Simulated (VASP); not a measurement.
# Cs2AgBiBr6 (Fm-3m) in VASP: single point with HSE06

Aim: the single point of Cs2AgBiBr6 with HSE06.

Everything below comes from runs of VASP 6.6.1. Logs are shortened: lines on timing, memory, paths and dates and some standing lists are left out, and cuts for length are marked.

## (1) The cell of the first run

It takes space group Fm-3m (No. 225, cubic). The conventional cell has a = 11.484 Å, b = 11.484 Å, c = 11.484 Å, α = 90.00°, β = 90.00°, γ = 90.00°. Within 5.3 Å of Cs (site symmetry -43m) lie 12 Br at 4.06 Å and 4 Ag at 4.97 Å and 4 Bi at 4.97 Å. Within 3.8 Å of Ag (site symmetry m-3m) lie 6 Br at 2.86 Å. Within 3.8 Å of Bi (site symmetry m-3m) lie 6 Br at 2.89 Å. Br (site symmetry 4mm) has 1 Ag at 2.86 Å and 1 Bi at 2.89 Å within 3.8 Å.

## (2) Single point, HSE06

The input, POSCAR:

```
Cs2AgBiBr6
1.0
    0.0000000000      5.7419401580      5.7419401580
    5.7419401580      0.0000000000      5.7419401580
    5.7419401580      5.7419401580      0.0000000000
Cs Ag Bi Br
2 1 1 6
Direct
    0.2500000000      0.2500000000      0.2500000000
    0.7500000000      0.7500000000      0.7500000000
    0.5000000000      0.5000000000      0.5000000000
    0.0000000000      0.0000000000      0.0000000000
    0.2513074051      0.7486925949      0.2513074051
    0.2513074051      0.7486925949      0.7486925949
    0.7486925949      0.2513074051      0.7486925949
    0.7486925949      0.2513074051      0.2513074051
    0.2513074051      0.2513074051      0.7486925949
    0.7486925949      0.7486925949      0.2513074051
```

The input, INCAR.step1:

```
PREC     = Accurate       # precision mode
ENCUT    = 520            # plane-wave cutoff, eV
EDIFF    = 1E-5           # SCF threshold, eV
ISMEAR   = 0              # smearing method
SIGMA    = 0.01           # smearing width, eV
LREAL    = F              # projectors in reciprocal space
LASPH    = T              # aspherical terms in the spheres
NELM     = 100            # most SCF steps
ALGO     = Normal         # electronic algorithm
ISIF     = 2              # what is computed and relaxed
LWAVE    = T              # write WAVECAR
LCHARG   = F              # write CHGCAR
NBANDS   = 54             # bands
GGA      = PE             # functional
LUSENCCL = F
```

The input, INCAR.step2:

```
PREC     = Accurate       # precision mode
ENCUT    = 520            # plane-wave cutoff, eV
EDIFF    = 1E-6           # SCF threshold, eV
ISMEAR   = 0              # smearing method
SIGMA    = 0.01           # smearing width, eV
LREAL    = F              # projectors in reciprocal space
LASPH    = T              # aspherical terms in the spheres
NELM     = 100            # most SCF steps
ALGO     = Normal         # electronic algorithm
ISIF     = 2              # what is computed and relaxed
LWAVE    = F              # write WAVECAR
LCHARG   = F              # write CHGCAR
GGA      = PE             # functional
LHFCALC  = T              # exact exchange
HFSCREEN = 0.2079         # screening, 1/A
PRECFOCK = Fast         
NBANDS   = 54             # bands
ISTART   = 1            
LUSENCCL = F
```

The input, KPOINTS:

```
Automatic mesh
0
Gamma
  2 2 2
```

Potentials or basis: VASP PAW PBE potentials, release 64 (Cs_sv, Ag, Bi_d, Br).

Run with:

```console
$ cat potpaw_PBE.64/Cs_sv/POTCAR potpaw_PBE.64/Ag/POTCAR potpaw_PBE.64/Bi_d/POTCAR potpaw_PBE.64/Br/POTCAR > POTCAR
$ cp INCAR.step1 INCAR
$ mpirun -np 1 vasp_std > vasp.out
$ cp INCAR.step2 INCAR
$ mpirun -np 1 vasp_std > vasp.out
```

OUTCAR:

```text
PREC = Accurate
   ENCUT = 520
   EDIFF = 1E-6
   ISMEAR = 0
   LREAL = F
   LASPH = T
   NELM = 100
   ISIF = 2
   GGA = PE
   LHFCALC = T
   HFSCREEN = 0.2079
   PRECFOCK = Fast
   ISTART = 1

 ion  position               nearest neighbor table
   1  0.250  0.250  0.250-
   2  0.750  0.750  0.750-
   3  0.500  0.500  0.500-   5 2.86   6 2.86   7 2.86   8 2.86   9 2.86  10 2.86
   4  0.000  0.000  0.000-   5 2.89   6 2.89   7 2.89   8 2.89   9 2.89  10 2.89
   5  0.251  0.749  0.251-   3 2.86   4 2.89
   6  0.251  0.749  0.749-   3 2.86   4 2.89
   7  0.749  0.251  0.749-   3 2.86   4 2.89
   8  0.749  0.251  0.251-   3 2.86   4 2.89
   9  0.251  0.251  0.749-   3 2.86   4 2.89
  10  0.749  0.749  0.251-   3 2.86   4 2.89

  LATTYP: Found a face centered cubic cell.
 ALAT       =    11.4838803160

  Lattice vectors:

 A1 = (   0.0000000000,   5.7419401580,   5.7419401580)
 A2 = (   5.7419401580,   0.0000000000,   5.7419401580)
 A3 = (   5.7419401580,   5.7419401580,   0.0000000000)

Analysis of symmetry for initial positions (statically):
=====================================================================
 Subroutine PRICEL returns:
 Original cell was already a primitive cell.

 Routine SETGRP: Setting up the symmetry group for a
 face centered cubic supercell.

 Subroutine GETGRP returns: Found 48 space group operations
 (whereof 48 operations were pure point group operations)
 out of a pool of 48 trial point group operations.

The static configuration has the point symmetry O_h .

Analysis of symmetry for dynamics (positions and initial velocities):
=====================================================================
 Subroutine PRICEL returns:
 Original cell was already a primitive cell.

 Routine SETGRP: Setting up the symmetry group for a
 face centered cubic supercell.

 Subroutine GETGRP returns: Found 48 space group operations
 (whereof 48 operations were pure point group operations)
 out of a pool of 48 trial point group operations.

The dynamic configuration has the point symmetry O_h .

 Subroutine INISYM returns: Found 48 space group operations
 (whereof 48 operations are pure point group operations),
 and found     1 'primitive' translations

----------------------------------------------------------------------------------------

                                     Primitive cell

  volume of cell :     378.6221

  direct lattice vectors                    reciprocal lattice vectors
     0.000000000  5.741940158  5.741940158    -0.087078581  0.087078581  0.087078581
     5.741940158  0.000000000  5.741940158     0.087078581 -0.087078581  0.087078581
     5.741940158  5.741940158  0.000000000     0.087078581  0.087078581 -0.087078581

  length of vectors
     8.120329646  8.120329646  8.120329646     0.150824526  0.150824526  0.150824526

  position of ions in fractional coordinates (direct lattice)
     0.250000000  0.250000000  0.250000000
     0.750000000  0.750000000  0.750000000
     0.500000000  0.500000000  0.500000000
     0.000000000  0.000000000  0.000000000
     0.251307405  0.748692595  0.251307405
     0.251307405  0.748692595  0.748692595
     0.748692595  0.251307405  0.748692595
     0.748692595  0.251307405  0.251307405
     0.251307405  0.251307405  0.748692595
     0.748692595  0.748692595  0.251307405

  ion indices of the primitive-cell ions
   primitive index   ion index
                 1           1
                 2           2
                 3           3
                 4           4
                 5           5
                 6           6
                 7           7
                 8           8
                 9           9
                10          10

----------------------------------------------------------------------------------------

 KPOINTS: Automatic mesh

Automatic generation of k-mesh.
 Grid dimensions read from file:
 generate k-points for:    2    2    2

 Generating k-lattice:

  Cartesian coordinates                     Fractional coordinates (reciprocal lattice)
    -0.043539290  0.043539290  0.043539290     0.500000000  0.000000000  0.000000000
     0.043539290 -0.043539290  0.043539290     0.000000000  0.500000000  0.000000000
     0.043539290  0.043539290 -0.043539290     0.000000000  0.000000000  0.500000000

  Length of vectors
     0.075412263  0.075412263  0.075412263

  Shift w.r.t. Gamma in fractional coordinates (k-lattice)
     0.000000000  0.000000000  0.000000000

 Subroutine IBZKPT returns following result:
 ===========================================

 Found      3 irreducible k-points:

 Following reciprocal coordinates:
            Coordinates               Weight
  0.000000  0.000000  0.000000      1.000000
  0.500000  0.000000  0.000000      4.000000
  0.500000  0.500000  0.000000      3.000000
   k-points           NKPTS =      3   k-points in BZ     NKDIM =      8   number of bands    NBANDS=     54
   number of dos      NEDOS =    301   number of ions     NIONS =     10
   total plane-waves  NPLWV = 216000
   dimension x,y,z NGX =    60 NGY =   60 NGZ =   60
   dimension x,y,z NGXF=   120 NGYF=  120 NGZF=  120
   ions per type =               2   1   1   6
   NGX,Y,Z   is equivalent  to a cutoff of  12.28, 12.28, 12.28 a.u.
   NGXF,Y,Z  is equivalent  to a cutoff of  24.57, 24.57, 24.57 a.u.
 SYSTEM =  unknown system
   PREC   = accura    normal or accurate (medium, high low for compatibility)
   ISTART =      1    job   : 0-new  1-cont  2-samecut
   ICHARG =      0    charge: 1-file 2-atom 10-const
   ISPIN  =      1    spin polarized calculation?
   LNONCOLLINEAR =      F non collinear calculations
   LSORBIT =      F    spin-orbit coupling
   LASPH  =      T    aspherical Exc in radial PAW
   ENCUT  =  520.0 eV  38.22 Ry    6.18 a.u.  15.10 15.10 15.10*2*pi/ulx,y,z
   NELM   =    100;   NELMIN=  2; NELMDL=  0     # of ELM steps
   EDIFF  = 0.1E-05   stopping-criterion for ELM
   LREAL  =      F    real-space projection
   EDIFFG = 0.1E-04   stopping-criterion for IOM
   NSW    =      0    number of steps for IOM
   IBRION =     -1    ionic relax: 0-MD 1-quasi-New 2-CG
   NFREE  =      0    steps in history (QN), initial steepest desc. (CG)
   ISIF   =      2    stress and relaxation
   ISYM   =      3    0-nonsym 1-usesym 2-fastsym
   POTIM  = 0.5000    time-step for ionic-motion
   TEBEG  =    0.0;   TEEND  =   0.0 temperature during run
   PSTRESS=    0.0 pullay stress
   NELECT =      86.0000    total number of electrons
   NUPDOWN=      -1.0000    fix difference up-down
   EMIN   =  10.00;   EMAX   =-10.00  energy-range for DOS
   EFERMI =   0.00;   METHOD = LEGACY
   ISMEAR =     0;   SIGMA  =   0.01  broadening in eV -4-tet -1-fermi 0-gaus
   EFERMI_NEDOS =   21; number of points for ismear=-14 and -15
   IALGO  =     38    algorithm
   IMIX   =      1    mixing-type and parameters
     AMIX     =   0.40;   BMIX     =  1.00
     AMIX_MAG =   1.60;   BMIX_MAG =  1.00
  volume/ion in A,a.u.               =      37.86       255.51
  Fermi-wavevector in a.u.,A,eV,Ry     =   0.998862  1.887576 13.574887  0.997726
  Thomas-Fermi vector in A             =   2.131114
   LORBIT       =      0    0 simple, 1 ext, 2 COOP (PROOUT), +10 PAW based schemes
   GGA     = PE    functional components
   LHFCALC =     T    Hartree Fock is set to
   PRECFOCK=fast      Normal, Fast or Accurate (Low or Medium for compatibility)
   ENCUT4O =  -1.0   cutoff for four orbital integrals eV
   NKREDX  =     1    reduce k-point grid by
   NKREDY  =     1    reduce k-point grid by
   NKREDZ  =     1    reduce k-point grid by
   AEXX    =    0.2500 exact exchange contribution
   HFSCREEN=    0.2079 screening length (either q_TF or 0.3 A-1)
   HFSCREENC=   0.2079 screening length for correlation (either q_TF or 0.3 A-1)
   ENCUTFOCK=  -1.0 apply spherical cutoff to Coloumb kernel
   IVDW    =     0    specifies the selected vdW correction
   LEPSILON=     F    determine dielectric tensor
   LRPA    =     F    only Hartree local field effects (RPA)
 non-spin polarized calculation
 Gauss-broadening in eV      SIGMA  =   0.01
  energy-cutoff  :      520.00
  volume of cell :      378.62
 maximum number of plane-waves:     10200
  NGX = 32; NGY = 32; NGZ = 32

 number of electron      85.9999991 magnetization

 Free energy of the ion-electron system (eV)
  ---------------------------------------------------
  ext. energy  EPLUGINS =         0.00000000
  ---------------------------------------------------
  free energy    TOTEN  =       -35.28632057 eV

  energy without entropy =      -35.28632057  energy(sigma->0) =      -35.28632057

 E-fermi :   0.1598     XC(G=0):  -6.5898

 val. band max:        0.1010278233   @ k =   0.5000   0.5000   0.0000
 cond. band min:       2.3135166508   @ k =   0.5000   0.0000   0.0000
 fundamental gap:      2.2124888275
 Fermi energy:         0.1597864606

 k-point     1 :       0.0000    0.0000    0.0000
  band No.  band energies     occupation
      1     -24.8563      2.00000
      2     -24.8563      2.00000
      3     -24.8213      2.00000
      4     -24.8213      2.00000
      5     -24.8213      2.00000
      6     -22.0080      2.00000
[... 46 lines left out ...]
     53       6.7531      0.00000
     54       6.7531      0.00000

 k-point     2 :       0.5000    0.0000    0.0000
  band No.  band energies     occupation
      1     -24.8563      2.00000
      2     -24.8563      2.00000
      3     -24.8213      2.00000
      4     -24.8213      2.00000
      5     -24.8213      2.00000
      6     -22.0053      2.00000
[... 46 lines left out ...]
     53       7.4242      0.00000
     54       7.5854      0.00000

 k-point     3 :       0.5000    0.5000    0.0000
  band No.  band energies     occupation
      1     -24.8563      2.00000
      2     -24.8563      2.00000
      3     -24.8213      2.00000
      4     -24.8213      2.00000
      5     -24.8213      2.00000
      6     -22.0061      2.00000
[... 46 lines left out ...]
     53       7.6116      0.00000
     54       7.8480      0.00000

------------------------ aborting loop because EDIFF is reached ----------------------------------------

  FORCE on cell =-STRESS in cart. coord.  units (eV):
  Direction    XX          YY          ZZ          XY          YZ          ZX
  --------------------------------------------------------------------------------------
  -------------------------------------------------------------------------------------
  Total       -0.9465350     -0.9465350     -0.9465350     -0.0000000      0.0000000      0.0000000
  in kB       -4.0053576     -4.0053576     -4.0053576     -0.0000000      0.0000000      0.0000000
  external PRESSURE =      -4.0053576 kB  Pullay stress =       0.0000000 kB

 VOLUME and BASIS-vectors are now :
 -----------------------------------------------------------------------------
  energy-cutoff  :      520.00
  volume of cell :      378.62
      direct lattice vectors                 reciprocal lattice vectors
     0.000000000  5.741940158  5.741940158    -0.087078581  0.087078581  0.087078581
     5.741940158  0.000000000  5.741940158     0.087078581 -0.087078581  0.087078581
     5.741940158  5.741940158  0.000000000     0.087078581  0.087078581 -0.087078581

 POSITION                                       TOTAL-FORCE (eV/Angst)
 -----------------------------------------------------------------------------------
      2.87097      2.87097      2.87097         0.000000      0.000000     -0.000000
      8.61291      8.61291      8.61291         0.000000      0.000000     -0.000000
      5.74194      5.74194      5.74194         0.000000      0.000000     -0.000000
      0.00000      0.00000      0.00000         0.000000      0.000000     -0.000000
      5.74194      2.88598      5.74194         0.000000     -0.240579     -0.000000
      8.59790      5.74194      5.74194         0.240579      0.000000     -0.000000
      5.74194      8.59790      5.74194         0.000000      0.240579     -0.000000
      2.88598      5.74194      5.74194        -0.240579      0.000000     -0.000000
      5.74194      5.74194      2.88598         0.000000      0.000000     -0.240579
      5.74194      5.74194      8.59790         0.000000      0.000000      0.240579
 -----------------------------------------------------------------------------------
    total drift:                               -0.000000      0.000001     -0.000002

  FREE ENERGIE OF THE ION-ELECTRON SYSTEM (eV)
  ---------------------------------------------------
  free  energy   TOTEN  =       -35.2863205685 eV

  energy  without entropy=      -35.2863205685  energy(sigma->0) =      -35.28632057
```

It used 160 s of CPU time on 1 × NVIDIA H100 80GB with 1 thread of AMD EPYC 7R13 Processor (Zen 3), with other jobs on the host.

What came out:

```yaml
Free_energy: -35.2863 eV
Pressure: -0.4 GPa
Largest_force: 0.241 eV/Å
Band_gap_on_the_k_mesh: 2.21 eV, indirect (least direct gap 3.43 eV)
```

Forces on the atoms (eV/Å):
```
Cs   0.000  0.000  0.000
Cs   0.000  0.000  0.000
Ag   0.000  0.000  0.000
Bi   0.000  0.000  0.000
Br   0.000 -0.241  0.000
Br   0.241  0.000  0.000
Br   0.000  0.241  0.000
Br  -0.241  0.000  0.000
Br   0.000  0.000 -0.241
Br   0.000  0.000  0.241
```

Caveat: the k points lie up to 0.47 Å⁻¹ apart; the PAW data sets were made with another functional, which shifts forces and pressure a little; spin-orbit coupling is left out, which moves the levels of the heavy elements. A k mesh can miss the band edges.
